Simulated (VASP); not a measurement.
# Al2Pd (Fm-3m) in VASP: a series of runs

One crystal, Al2Pd, is run at these levels: PBEsol; tasks: single point.

All numbers are computed with VASP 6.6.1; they aren't measurements. Logs are shortened: lines on timing, memory, paths and dates and some standing lists are left out, and cuts for length are marked.

## 1. The structure

The structure is cubic, space group Fm-3m (No. 225). Conventional cell: a = 5.779 Å, b = 5.779 Å, c = 5.779 Å, α = 90.00°, β = 90.00°, γ = 90.00°. Around Al (site symmetry -43m) lie 4 Pd at 2.50 Å. Around Pd (site symmetry m-3m) lie 8 Al at 2.50 Å.

The cell comes from a database or a generator and needn't be the stable form of this composition.

## 2. Single point, PBEsol

File INCAR:

```
SYSTEM = Al2Pd
  PREC = Accurate
  ENCUT = 520
  EDIFF = 1E-7
  ISMEAR = -1
  SIGMA = 0.1
  LREAL = .False.
  LASPH = .True.
  NELM = 100
  ALGO = Normal
  ISIF = 2
  LWAVE = .False.
  LCHARG = .True.
  GGA = PS
  LELF = .True.
  LVHAR = .True.
  NBANDS = 15
```

File KPOINTS:

```
regular mesh
0
Gamma
  9 9 9
  0 0 0
```

File POSCAR:

```
Al2Pd
1.0
    0.0000000000      2.8893244928      2.8893244928
    2.8893244928      0.0000000000      2.8893244928
    2.8893244928      2.8893244928      0.0000000000
Al Pd
2 1
Direct
    0.2500000000      0.2500000000      0.2500000000
    0.7500000000      0.7500000000      0.7500000000
    0.0000000000      0.0000000000      0.0000000000
```

Potentials or basis: VASP PAW PBE potentials, release 64 (Al, Pd).

The run is started by

```console
> cat potpaw_PBE.64/Al/POTCAR potpaw_PBE.64/Pd/POTCAR > POTCAR
> mpirun -np 1 vasp_std > vasp.out
```

OUTCAR:

```text
SYSTEM = Al2Pd
   PREC = Accurate
   ENCUT = 520
   EDIFF = 1E-7
   ISMEAR = -1
   LREAL = .False.
   LASPH = .True.
   NELM = 100
   ISIF = 2
   GGA = PS

 ion  position               nearest neighbor table
   1  0.250  0.250  0.250-   3 2.50   3 2.50   3 2.50   3 2.50   2 2.89   2 2.89   2 2.89   2 2.89
                             2 2.89   2 2.89
   2  0.750  0.750  0.750-   3 2.50   3 2.50   3 2.50   3 2.50   1 2.89   1 2.89   1 2.89   1 2.89
                             1 2.89   1 2.89
   3  0.000  0.000  0.000-   2 2.50   2 2.50   2 2.50   1 2.50   2 2.50   1 2.50   1 2.50   1 2.50

  LATTYP: Found a face centered cubic cell.
 ALAT       =     5.7786489856

  Lattice vectors:

 A1 = (   0.0000000000,   2.8893244928,   2.8893244928)
 A2 = (   2.8893244928,   0.0000000000,   2.8893244928)
 A3 = (   2.8893244928,   2.8893244928,   0.0000000000)

Analysis of symmetry for initial positions (statically):
[... 33 lines left out ...]
                                     Primitive cell

  volume of cell :      48.2413

  direct lattice vectors                    reciprocal lattice vectors
     0.000000000  2.889324493  2.889324493    -0.173050829  0.173050829  0.173050829
     2.889324493  0.000000000  2.889324493     0.173050829 -0.173050829  0.173050829
     2.889324493  2.889324493  0.000000000     0.173050829  0.173050829 -0.173050829

  length of vectors
     4.086121884  4.086121884  4.086121884     0.299732829  0.299732829  0.299732829

  position of ions in fractional coordinates (direct lattice)
     0.250000000  0.250000000  0.250000000
     0.750000000  0.750000000  0.750000000
     0.000000000  0.000000000  0.000000000

  ion indices of the primitive-cell ions
   primitive index   ion index
                 1           1
                 2           2
                 3           3

----------------------------------------------------------------------------------------

 KPOINTS: regular mesh

Automatic generation of k-mesh.
 Grid dimensions read from file:
 generate k-points for:    9    9    9

 Generating k-lattice:

  Cartesian coordinates                     Fractional coordinates (reciprocal lattice)
    -0.019227870  0.019227870  0.019227870     0.111111111  0.000000000  0.000000000
     0.019227870 -0.019227870  0.019227870     0.000000000  0.111111111  0.000000000
     0.019227870  0.019227870 -0.019227870     0.000000000  0.000000000  0.111111111

  Length of vectors
     0.033303648  0.033303648  0.033303648

  Shift w.r.t. Gamma in fractional coordinates (k-lattice)
[... 60 lines left out ...]
   POTIM  = 0.5000    time-step for ionic-motion
   TEBEG  =    0.0;   TEEND  =   0.0 temperature during run
   PSTRESS=    0.0 pullay stress
   NELECT =      16.0000    total number of electrons
   NUPDOWN=      -1.0000    fix difference up-down
   EMIN   =  10.00;   EMAX   =-10.00  energy-range for DOS
   EFERMI =   0.00;   METHOD = LEGACY
   ISMEAR =    -1;   SIGMA  =   0.10  broadening in eV -4-tet -1-fermi 0-gaus
   EFERMI_NEDOS =   21; number of points for ismear=-14 and -15
   IALGO  =     38    algorithm
   IMIX   =      4    mixing-type and parameters
     AMIX     =   0.40;   BMIX     =  1.00
     AMIX_MAG =   1.60;   BMIX_MAG =  1.00
  volume/ion in A,a.u.               =      16.08       108.52
  Fermi-wavevector in a.u.,A,eV,Ry     =   1.133205  2.141447 17.471972  1.284154
  Thomas-Fermi vector in A             =   2.269907
   LORBIT       =      0    0 simple, 1 ext, 2 COOP (PROOUT), +10 PAW based schemes
   GGA     = PS    functional components
   LHFCALC =     F    Hartree Fock is set to
   AEXX    =    0.0000 exact exchange contribution
   IVDW    =     0    specifies the selected vdW correction
   LEPSILON=     F    determine dielectric tensor
   LRPA    =     F    only Hartree local field effects (RPA)
 non-spin polarized calculation
  energy-cutoff  :      520.00
  volume of cell :       48.24
 maximum number of plane-waves:      1317
   NGX = 15   NGY = 15   NGZ = 15

 number of electron      16.0000004 magnetization

 Free energy of the ion-electron system (eV)
  ---------------------------------------------------
  ext. energy  EPLUGINS =         0.00000000
  ---------------------------------------------------
  free energy    TOTEN  =       -15.94344697 eV

  energy without entropy =      -15.91171651  energy(sigma->0) =      -15.92758174

 E-fermi :   8.3196     XC(G=0): -11.0102

 val. band max:        8.2550521258   @ k =  -0.3333   0.3333   0.0000
 cond. band min:       8.3614348740   @ k =   0.3333   0.2222   0.1111
 fundamental gap:      0.1063827482
 Fermi energy:         8.3196380785

 k-point     1 :       0.0000    0.0000    0.0000
  band No.  band energies     occupation
      1      -1.6802      2.00000
      2       3.1488      2.00000
      3       3.1488      2.00000
      4       3.1488      2.00000
      5       4.3257      2.00000
      6       4.3257      2.00000
      7      12.0188      0.00000
      8      12.3516      0.00000
      9      12.3516      0.00000
     10      12.3516      0.00000
     11      13.1506      0.00000
     12      13.1506      0.00000
     13      13.1506      0.00000
     14      15.0861      0.00000
[... 401 lines left out ...]
      2       2.2630      2.00000
      3       2.9355      2.00000
      4       4.1761      2.00000
      5       4.1761      2.00000
      6       4.7302      2.00000
      7       5.6057      2.00000
      8       6.8813      2.00000
      9       6.8813      2.00000
     10      10.8587      0.00000
     11      11.4684      0.00000
     12      16.7277      0.00000
     13      18.8487      0.00000
     14      18.8488      0.00000
     15      19.9776      0.00000

 [... further k-points ...]

------------------------ aborting loop because EDIFF is reached ----------------------------------------

  FORCE on cell =-STRESS in cart. coord.  units (eV):
  Direction    XX          YY          ZZ          XY          YZ          ZX
  --------------------------------------------------------------------------------------
  -------------------------------------------------------------------------------------
  Total        2.3028876      2.3028876      2.3028876     -0.0000000     -0.0000000     -0.0000000
  in kB       76.4829046     76.4829046     76.4829046     -0.0000000     -0.0000000     -0.0000000
  external PRESSURE =      76.4829046 kB  Pullay stress =       0.0000000 kB

 VOLUME and BASIS-vectors are now :
 -----------------------------------------------------------------------------
  energy-cutoff  :      520.00
  volume of cell :       48.24
      direct lattice vectors                 reciprocal lattice vectors
     0.000000000  2.889324493  2.889324493    -0.173050829  0.173050829  0.173050829
     2.889324493  0.000000000  2.889324493     0.173050829 -0.173050829  0.173050829
     2.889324493  2.889324493  0.000000000     0.173050829  0.173050829 -0.173050829

 POSITION                                       TOTAL-FORCE (eV/Angst)
 -----------------------------------------------------------------------------------
      1.44466      1.44466      1.44466        -0.000000     -0.000000      0.000000
      4.33399      4.33399      4.33399        -0.000000      0.000000     -0.000000
      0.00000      0.00000      0.00000         0.000000     -0.000000     -0.000000
 -----------------------------------------------------------------------------------
    total drift:                                0.000000     -0.000000     -0.000000

  FREE ENERGIE OF THE ION-ELECTRON SYSTEM (eV)
  ---------------------------------------------------
  free  energy   TOTEN  =       -15.9434469695 eV

  energy  without entropy=      -15.9117165054  energy(sigma->0) =      -15.92758174
```

Wall time 39 s (1 thread of Intel Xeon 8259CL, shared host); peak memory 0.18 GiB.

What came out:

```yaml
Free_energy: -15.9434 eV
Pressure: 7.6 GPa
Band_gap_on_the_k_mesh: none (metal or under the smearing width)
```

Caveat: the PAW data sets were made with another functional, which shifts forces and pressure a little.

## 3. Single point, PBEsol

This run uses another cell than the first one, of 16.42 Å³/atom, 1.021 times its volume.

File INCAR:

```
SYSTEM = Al2Pd
  ALGO = Normal
  EDIFF = 1E-7
  ENCUT = 520
  GGA = PS
  ISIF = 2
  ISMEAR = -1
  LASPH = .True.
  LCHARG = .True.
  LELF = .True.
  LREAL = .False.
  LVHAR = .True.
  LWAVE = .False.
  NBANDS = 15
  NELM = 80
  PREC = Accurate
  SIGMA = 0.1
```

File KPOINTS:

```
k-points
0
Gamma
  9 9 9
  0 0 0
```

File POSCAR:

```
Al2Pd
1.0
    0.0000000000      2.9096725187      2.9096725187
    2.9096725187      0.0000000000      2.9096725187
    2.9096725187      2.9096725187      0.0000000000
Al Pd
2 1
Direct
    0.2500000000      0.2500000000      0.2500000000
    0.7500000000      0.7500000000      0.7500000000
    0.0000000000      0.0000000000      0.0000000000
```

Potentials or basis: VASP PAW PBE potentials, release 64 (Al, Pd).

The run is started by

```console
> cat potpaw_PBE.64/Al/POTCAR potpaw_PBE.64/Pd/POTCAR > POTCAR
> mpirun -np 1 vasp_std > vasp.out
```

It took 36 s on 1 thread of Intel Xeon 8259CL, shared host; peak memory 0.18 GiB.

The run converged. Its results:

| Property | Result |
| --- | --- |
| Free energy | -15.9826 eV |
| Pressure | 4.6 GPa |
| Band gap on the k mesh | none (metal or under the smearing width) |

Levels at points of the mesh, in eV from the Fermi level:
| k point | band 6 | band 7 | band 8 | band 9 | band 10 | band 11 |
| --- | --- | --- | --- | --- | --- | --- |
| (0.00, 0.00, 0.00) | -3.90 | 3.52 | 4.02 | 4.02 | 4.02 | 4.73 |

Caveat: the PAW data sets were made with another functional, which shifts forces and pressure a little.

## 4. Single point, PBEsol

This run uses another cell than the first one, of 16.76 Å³/atom, 1.043 times its volume.

File INCAR:

```
PREC = Accurate ; ENCUT = 520
EDIFF = 1E-6 ; ISMEAR = -1
SIGMA = 0.1 ; LREAL = F
LASPH = T ; NELM = 60
ALGO = Normal ; ISIF = 2
LWAVE = F ; LCHARG = F
GGA = PS ; NBANDS = 15
```

File KPOINTS:

```
regular mesh
0
Gamma
  9 9 9
```

File POSCAR:

```
Al2Pd
1.0
    0.0000000000      2.9297398599      2.9297398599
    2.9297398599      0.0000000000      2.9297398599
    2.9297398599      2.9297398599      0.0000000000
Al Pd
2 1
Direct
    0.2500000000      0.2500000000      0.2500000000
    0.7500000000      0.7500000000      0.7500000000
    0.0000000000      0.0000000000      0.0000000000
```

The run is started by

```console
> cat potpaw_PBE.64/Al/POTCAR potpaw_PBE.64/Pd/POTCAR > POTCAR
> mpirun -np 1 vasp_std > vasp.out
```

It took 34 s on 1 thread of Intel Xeon 8259CL, shared host; peak memory 0.18 GiB.

The run converged. Its results:

```
Free energy            : -16.0032 eV
Pressure               : 1.8 GPa
Band gap on the k mesh : none (metal or under the smearing width)
```

Levels at points of the mesh, in eV from the Fermi level:
```
           k point  band 6  band 7  band 8  band 9  band 10  band 11
(0.00, 0.00, 0.00)   -3.81    3.35    4.01    4.01     4.01     4.63
```

Caveat: the PAW data sets were made with another functional, which shifts forces and pressure a little.

## 5. Overview

```csv
cell,gap on the mesh (eV),pressure (GPa)
"Fm-3m, 16.08 Å³/atom",none,7.6
"Fm-3m, 16.42 Å³/atom",none,4.6
"Fm-3m, 16.76 Å³/atom",none,1.8
```

Alike in all rows: task single point; level PBEsol; potentials or basis VASP PAW PBE potentials, release 64 (Al, Pd); no spin polarisation; k mesh 9 × 9 × 9; cutoff (eV) 520; smearing fermi-dirac 0.1 eV.

Every run on the cell as given and a fine mesh finds a metal.

Caveats: the PAW data sets were made with another functional, which shifts forces and pressure a little.

Absolute energies hang on the potentials; compare differences alone.
